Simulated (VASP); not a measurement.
# SnAs (Fm-3m) in VASP: single point with PBEsol

Aim: the single point of SnAs with PBEsol.

All numbers are computed with VASP 6.6.1; they aren't measurements. Logs are shortened: lines on timing, memory, paths and dates and some standing lists are left out, and cuts for length are marked.

### Step 1. The cell of the first run

The structure is cubic, space group Fm-3m (No. 225). The conventional cell has a = 5.683 Å, b = 5.683 Å, c = 5.683 Å, α = 90.00°, β = 90.00°, γ = 90.00°. Sn (site symmetry m-3m) has 6 As at 2.84 Å within 3.7 Å. As (site symmetry m-3m) has 6 Sn at 2.84 Å within 3.7 Å.

### Step 2. Single point, PBEsol

Input file POSCAR:

```
SnAs
1.0
    0.0000000000      2.8413486100      2.8413486100
    2.8413486100      0.0000000000      2.8413486100
    2.8413486100      2.8413486100      0.0000000000
Sn As
1 1
Direct
    0.0000000000      0.0000000000      0.0000000000
    0.5000000000      0.5000000000      0.5000000000
```

Input file INCAR.step1:

```
SYSTEM = SnAs
  ALGO = Normal
  EDIFF = 1E-7
  ENCUT = 520
  GGA = PS
  ISIF = 2
  ISMEAR = -1
  LASPH = .TRUE.
  LCHARG = .TRUE.
  LREAL = .FALSE.
  LWAVE = .FALSE.
  NBANDS = 16
  NELM = 60
  PREC = Accurate
  SIGMA = 0.1
```

Input file KPOINTS.step1:

```
k-points
0
G
  10 10 10
  0 0 0
```

Input file INCAR.step2:

```
SYSTEM = SnAs
  ALGO = Normal
  EDIFF = 1E-7
  ENCUT = 520
  GGA = PS
  ICHARG = 11
  ISIF = 2
  ISMEAR = -5
  LASPH = .TRUE.
  LCHARG = .FALSE.
  LORBIT = 10
  LREAL = .FALSE.
  LWAVE = .FALSE.
  NBANDS = 16
  NEDOS = 1001
  NELM = 60
  PREC = Accurate
  SIGMA = 0.1
```

Input file KPOINTS.step2:

```
k-points
0
G
  15 15 15
  0 0 0
```

Potentials or basis: VASP PAW PBE potentials, release 64 (Sn_d, As).

Run with:

```bash
$ cat potpaw_PBE.64/Sn_d/POTCAR potpaw_PBE.64/As/POTCAR > POTCAR
$ cp INCAR.step1 INCAR
$ cp KPOINTS.step1 KPOINTS
$ mpirun -np 1 vasp_std > vasp.out
$ cp INCAR.step2 INCAR
$ cp KPOINTS.step2 KPOINTS
$ mpirun -np 1 vasp_std > vasp.out
```

OUTCAR:

```text
SYSTEM = SnAs
   EDIFF = 1E-7
   ENCUT = 520
   GGA = PS
   ICHARG = 11
   ISIF = 2
   ISMEAR = -5
   LASPH = .TRUE.
   LORBIT = 10
   LREAL = .FALSE.
   NELM = 60
   PREC = Accurate

 ion  position               nearest neighbor table
   1  0.000  0.000  0.000-   2 2.84   2 2.84   2 2.84   2 2.84   2 2.84   2 2.84
   2  0.500  0.500  0.500-   1 2.84   1 2.84   1 2.84   1 2.84   1 2.84   1 2.84

  LATTYP: Found a face centered cubic cell.
 ALAT       =     5.6826972200

  Lattice vectors:

 A1 = (   0.0000000000,   2.8413486100,   2.8413486100)
 A2 = (   2.8413486100,   0.0000000000,   2.8413486100)
 A3 = (   2.8413486100,   2.8413486100,   0.0000000000)

Analysis of symmetry for initial positions (statically):
=====================================================================
 Subroutine PRICEL returns:
 Original cell was already a primitive cell.

 Routine SETGRP: Setting up the symmetry group for a
 face centered cubic supercell.

 Subroutine GETGRP returns: Found 48 space group operations
 (whereof 48 operations were pure point group operations)
 out of a pool of 48 trial point group operations.

The static configuration has the point symmetry O_h .

Analysis of symmetry for dynamics (positions and initial velocities):
=====================================================================
 Subroutine PRICEL returns:
 Original cell was already a primitive cell.

 Routine SETGRP: Setting up the symmetry group for a
 face centered cubic supercell.

 Subroutine GETGRP returns: Found 48 space group operations
 (whereof 48 operations were pure point group operations)
 out of a pool of 48 trial point group operations.

The dynamic configuration has the point symmetry O_h .

 Subroutine INISYM returns: Found 48 space group operations
 (whereof 48 operations are pure point group operations),
 and found     1 'primitive' translations

----------------------------------------------------------------------------------------

                                     Primitive cell

  volume of cell :      45.8779

  direct lattice vectors                    reciprocal lattice vectors
     0.000000000  2.841348610  2.841348610    -0.175972775  0.175972775  0.175972775
     2.841348610  0.000000000  2.841348610     0.175972775 -0.175972775  0.175972775
     2.841348610  2.841348610  0.000000000     0.175972775  0.175972775 -0.175972775

  length of vectors
     4.018273740  4.018273740  4.018273740     0.304793787  0.304793787  0.304793787

  position of ions in fractional coordinates (direct lattice)
     0.000000000  0.000000000  0.000000000
     0.500000000  0.500000000  0.500000000

  ion indices of the primitive-cell ions
   primitive index   ion index
                 1           1
                 2           2

----------------------------------------------------------------------------------------

 KPOINTS: k-points

Automatic generation of k-mesh.
 Grid dimensions read from file:
 generate k-points for:   15   15   15

 Generating k-lattice:

  Cartesian coordinates                     Fractional coordinates (reciprocal lattice)
    -0.011731518  0.011731518  0.011731518     0.066666667  0.000000000  0.000000000
     0.011731518 -0.011731518  0.011731518     0.000000000  0.066666667  0.000000000
     0.011731518  0.011731518 -0.011731518     0.000000000  0.000000000  0.066666667

  Length of vectors
     0.020319586  0.020319586  0.020319586

  Shift w.r.t. Gamma in fractional coordinates (k-lattice)
     0.000000000  0.000000000  0.000000000

 TETIRR: Found    484 inequivalent tetrahedra from    20250

 Subroutine IBZKPT returns following result:
 ===========================================

 Found    120 irreducible k-points:

 Following reciprocal coordinates:
            Coordinates               Weight
  0.000000  0.000000  0.000000      1.000000
  0.066667  0.000000  0.000000      8.000000
  0.133333  0.000000  0.000000      8.000000
  0.200000  0.000000  0.000000      8.000000
  0.266667  0.000000  0.000000      8.000000
  0.333333  0.000000  0.000000      8.000000
[... 16 lines left out ...]
  0.133333  0.133333  0.000000      6.000000
  0.200000  0.133333  0.000000     24.000000
 [... further k-points ...]
   k-points           NKPTS =    120   k-points in BZ     NKDIM =    120   number of bands    NBANDS=     16
   number of dos      NEDOS =   1001   number of ions     NIONS =      2
   total plane-waves  NPLWV =  27000
   dimension x,y,z NGX =    30 NGY =   30 NGZ =   30
   dimension x,y,z NGXF=    60 NGYF=   60 NGZF=   60
   ions per type =               1   1
   NGX,Y,Z   is equivalent  to a cutoff of  12.41, 12.41, 12.41 a.u.
   NGXF,Y,Z  is equivalent  to a cutoff of  24.82, 24.82, 24.82 a.u.
 SYSTEM =  SnAs
   PREC   = accura    normal or accurate (medium, high low for compatibility)
   ISTART =      0    job   : 0-new  1-cont  2-samecut
   ICHARG =     11    charge: 1-file 2-atom 10-const
   ISPIN  =      1    spin polarized calculation?
   LNONCOLLINEAR =      F non collinear calculations
   LSORBIT =      F    spin-orbit coupling
   LASPH  =      T    aspherical Exc in radial PAW
   ENCUT  =  520.0 eV  38.22 Ry    6.18 a.u.   7.47  7.47  7.47*2*pi/ulx,y,z
   NELM   =     60;   NELMIN=  2; NELMDL=  0     # of ELM steps
   EDIFF  = 0.1E-06   stopping-criterion for ELM
   LREAL  =      F    real-space projection
   EDIFFG = 0.1E-05   stopping-criterion for IOM
   NSW    =      0    number of steps for IOM
   IBRION =     -1    ionic relax: 0-MD 1-quasi-New 2-CG
   NFREE  =      0    steps in history (QN), initial steepest desc. (CG)
   ISIF   =      2    stress and relaxation
   ISYM   =      2    0-nonsym 1-usesym 2-fastsym
   POTIM  = 0.5000    time-step for ionic-motion
   TEBEG  =    0.0;   TEEND  =   0.0 temperature during run
   PSTRESS=    0.0 pullay stress
   NELECT =      19.0000    total number of electrons
   NUPDOWN=      -1.0000    fix difference up-down
   EMIN   =  10.00;   EMAX   =-10.00  energy-range for DOS
   EFERMI =   0.00;   METHOD = LEGACY
   ISMEAR =    -5;   SIGMA  =   0.10  broadening in eV -4-tet -1-fermi 0-gaus
   EFERMI_NEDOS =   21; number of points for ismear=-14 and -15
   IALGO  =     38    algorithm
   IMIX   =      4    mixing-type and parameters
     AMIX     =   0.40;   BMIX     =  1.00
     AMIX_MAG =   1.60;   BMIX_MAG =  1.00
  volume/ion in A,a.u.               =      22.94       154.80
  Fermi-wavevector in a.u.,A,eV,Ry     =   1.220276  2.305988 20.260085  1.489074
  Thomas-Fermi vector in A             =   2.355499
   LORBIT       =     10    0 simple, 1 ext, 2 COOP (PROOUT), +10 PAW based schemes
   GGA     = PS    functional components
   LHFCALC =     F    Hartree Fock is set to
   AEXX    =    0.0000 exact exchange contribution
   IVDW    =     0    specifies the selected vdW correction
   LEPSILON=     F    determine dielectric tensor
   LRPA    =     F    only Hartree local field effects (RPA)
 non-spin polarized calculation
 Fermi weights with tetrahedron method with Bloechl corrections
  energy-cutoff  :      520.00
  volume of cell :       45.88
 maximum number of plane-waves:      1258
 NGX is ok and might be reduce to    30

 number of electron      18.9999997 magnetization

 Free energy of the ion-electron system (eV)
  ---------------------------------------------------
  ext. energy  EPLUGINS =         0.00000000
  ---------------------------------------------------
  free energy    TOTEN  =        -9.53783503 eV

  energy without entropy =       -9.53783503  energy(sigma->0) =       -9.53783503

 E-fermi :   7.2034     XC(G=0): -10.5613

 val. band max:        7.1726563692   @ k =  -0.4667   0.2000   0.0667
 cond. band min:       7.1075273114   @ k =  -0.2667   0.2667   0.0000
 fundamental gap:     -0.0651290578
 Fermi energy:         7.2033716030

 k-point     1 :       0.0000    0.0000    0.0000
  band No.  band energies     occupation
      1     -14.3047      2.00000
      2     -14.3047      2.00000
      3     -14.2889      2.00000
      4     -14.2889      2.00000
      5     -14.2889      2.00000
      6      -6.1835      2.00000
[... 8 lines left out ...]
     15      13.1687      0.00000
     16      13.1687      0.00000

 k-point     2 :       0.0667    0.0000    0.0000
  band No.  band energies     occupation
      1     -14.3052      2.00000
      2     -14.3052      2.00000
      3     -14.2887      2.00000
      4     -14.2881      2.00000
      5     -14.2881      2.00000
      6      -6.1287      2.00000
[... 8 lines left out ...]
     15      13.3219      0.00000
     16      13.3219      0.00000

 k-point     3 :       0.1333    0.0000    0.0000
  band No.  band energies     occupation
      1     -14.3067      2.00000
      2     -14.3067      2.00000
      3     -14.2883      2.00000
      4     -14.2855      2.00000
      5     -14.2855      2.00000
      6      -5.9655      2.00000
[... 8 lines left out ...]
     15      13.6739      0.00000
     16      13.6739      0.00000

 k-point     4 :       0.2000    0.0000    0.0000
  band No.  band energies     occupation
      1     -14.3095      2.00000
      2     -14.3095      2.00000
      3     -14.2877      2.00000
      4     -14.2812      2.00000
      5     -14.2812      2.00000
      6      -5.6977      2.00000
[... 8 lines left out ...]
     15      14.2181      0.00000
     16      14.2181      0.00000

 k-point     5 :       0.2667    0.0000    0.0000
  band No.  band energies     occupation
      1     -14.3128      2.00000
      2     -14.3128      2.00000
      3     -14.2870      2.00000
      4     -14.2761      2.00000
      5     -14.2761      2.00000
      6      -5.3341      2.00000
[... 8 lines left out ...]
     15      14.9459      0.00000
     16      14.9459      0.00000

 k-point     6 :       0.3333    0.0000    0.0000
  band No.  band energies     occupation
      1     -14.3162      2.00000
      2     -14.3162      2.00000
      3     -14.2864      2.00000
      4     -14.2710      2.00000
      5     -14.2710      2.00000
      6      -4.8944      2.00000
[... 8 lines left out ...]
     15      15.8382      0.00000
     16      15.8382      0.00000
[... 267 lines left out ...]
 k-point    21 :      -0.1333    0.0667    0.0000
  band No.  band energies     occupation
      1     -14.3094      2.00000
      2     -14.3064      2.00000
      3     -14.2884      2.00000
      4     -14.2847      2.00000
      5     -14.2820      2.00000
      6      -5.8395      2.00000
[... 8 lines left out ...]
     15      13.5697      0.00000
     16      14.5405      0.00000

 k-point    22 :      -0.0667    0.0667    0.0000
  band No.  band energies     occupation
      1     -14.3070      2.00000
      2     -14.3050      2.00000
      3     -14.2888      2.00000
      4     -14.2872      2.00000
      5     -14.2858      2.00000
      6      -6.0378      2.00000
[... 8 lines left out ...]
     15      13.3220      0.00000
     16      13.8918      0.00000

 k-point    23 :       0.1333    0.1333    0.0000
  band No.  band energies     occupation
      1     -14.3121      2.00000
      2     -14.3021      2.00000
      3     -14.2913      2.00000
      4     -14.2832      2.00000
      5     -14.2832      2.00000
      6      -5.8923      2.00000
[... 8 lines left out ...]
     15      14.6478      0.00000
     16      14.6478      0.00000

 k-point    24 :       0.2000    0.1333    0.0000
  band No.  band energies     occupation
      1     -14.3159      2.00000
      2     -14.3020      2.00000
      3     -14.2919      2.00000
      4     -14.2802      2.00000
      5     -14.2795      2.00000
      6      -5.6948      2.00000
[... 8 lines left out ...]
     15      15.0983      0.00000
     16      15.1868      0.00000

 [... further k-points ...]

------------------------ aborting loop because EDIFF is reached ----------------------------------------

  FORCE on cell =-STRESS in cart. coord.  units (eV):
  Direction    XX          YY          ZZ          XY          YZ          ZX
  --------------------------------------------------------------------------------------
  -------------------------------------------------------------------------------------
  Total        0.4761573      0.4761573      0.4761573      0.0000000      0.0000000      0.0000000
  in kB       16.6286688     16.6286688     16.6286688      0.0000000      0.0000000      0.0000000
  external PRESSURE =      16.6286688 kB  Pullay stress =       0.0000000 kB

 VOLUME and BASIS-vectors are now :
 -----------------------------------------------------------------------------
  energy-cutoff  :      520.00
  volume of cell :       45.88
      direct lattice vectors                 reciprocal lattice vectors
     0.000000000  2.841348610  2.841348610    -0.175972775  0.175972775  0.175972775
     2.841348610  0.000000000  2.841348610     0.175972775 -0.175972775  0.175972775
     2.841348610  2.841348610  0.000000000     0.175972775  0.175972775 -0.175972775

 POSITION                                       TOTAL-FORCE (eV/Angst)
 -----------------------------------------------------------------------------------
      0.00000      0.00000      0.00000        -0.000000     -0.000000     -0.000000
      2.84135      2.84135      2.84135         0.000000      0.000000      0.000000
 -----------------------------------------------------------------------------------
    total drift:                               -0.000000      0.000000      0.000000

  FREE ENERGIE OF THE ION-ELECTRON SYSTEM (eV)
  ---------------------------------------------------
  free  energy   TOTEN  =        -9.5378350345 eV

  energy  without entropy=       -9.5378350345  energy(sigma->0) =       -9.53783503

 total charge

# of ion       s       p       d       tot
------------------------------------------
    1        1.223   0.966  10.021  12.211
    2        1.266   1.449   0.036   2.751
--------------------------------------------------
tot          2.489   2.415  10.057  14.961
```

Wall time 55 s (1 thread of Intel Xeon Platinum 8488C (Sapphire Rapids), shared host); peak memory 0.22 GiB.

Results:

| Quantity | Value |
| --- | --- |
| Valence electrons inside the program's atomic spheres | Sn 12.21; As 2.75 |

Levels at points of the mesh, in eV from the Fermi level:
```tsv
k point	band 8	band 9	band 10	band 11	band 12	band 13
(0.00, 0.00, 0.00)	-1.14	-1.14	-1.14	5.53	5.53	5.53
```

Caveat: the PAW data sets were made with another functional, which shifts forces and pressure a little; spin-orbit coupling is left out, which moves the levels of the heavy elements; an odd number of electrons without spin polarisation forces a metal; a magnetic or distorted state may lie lower.
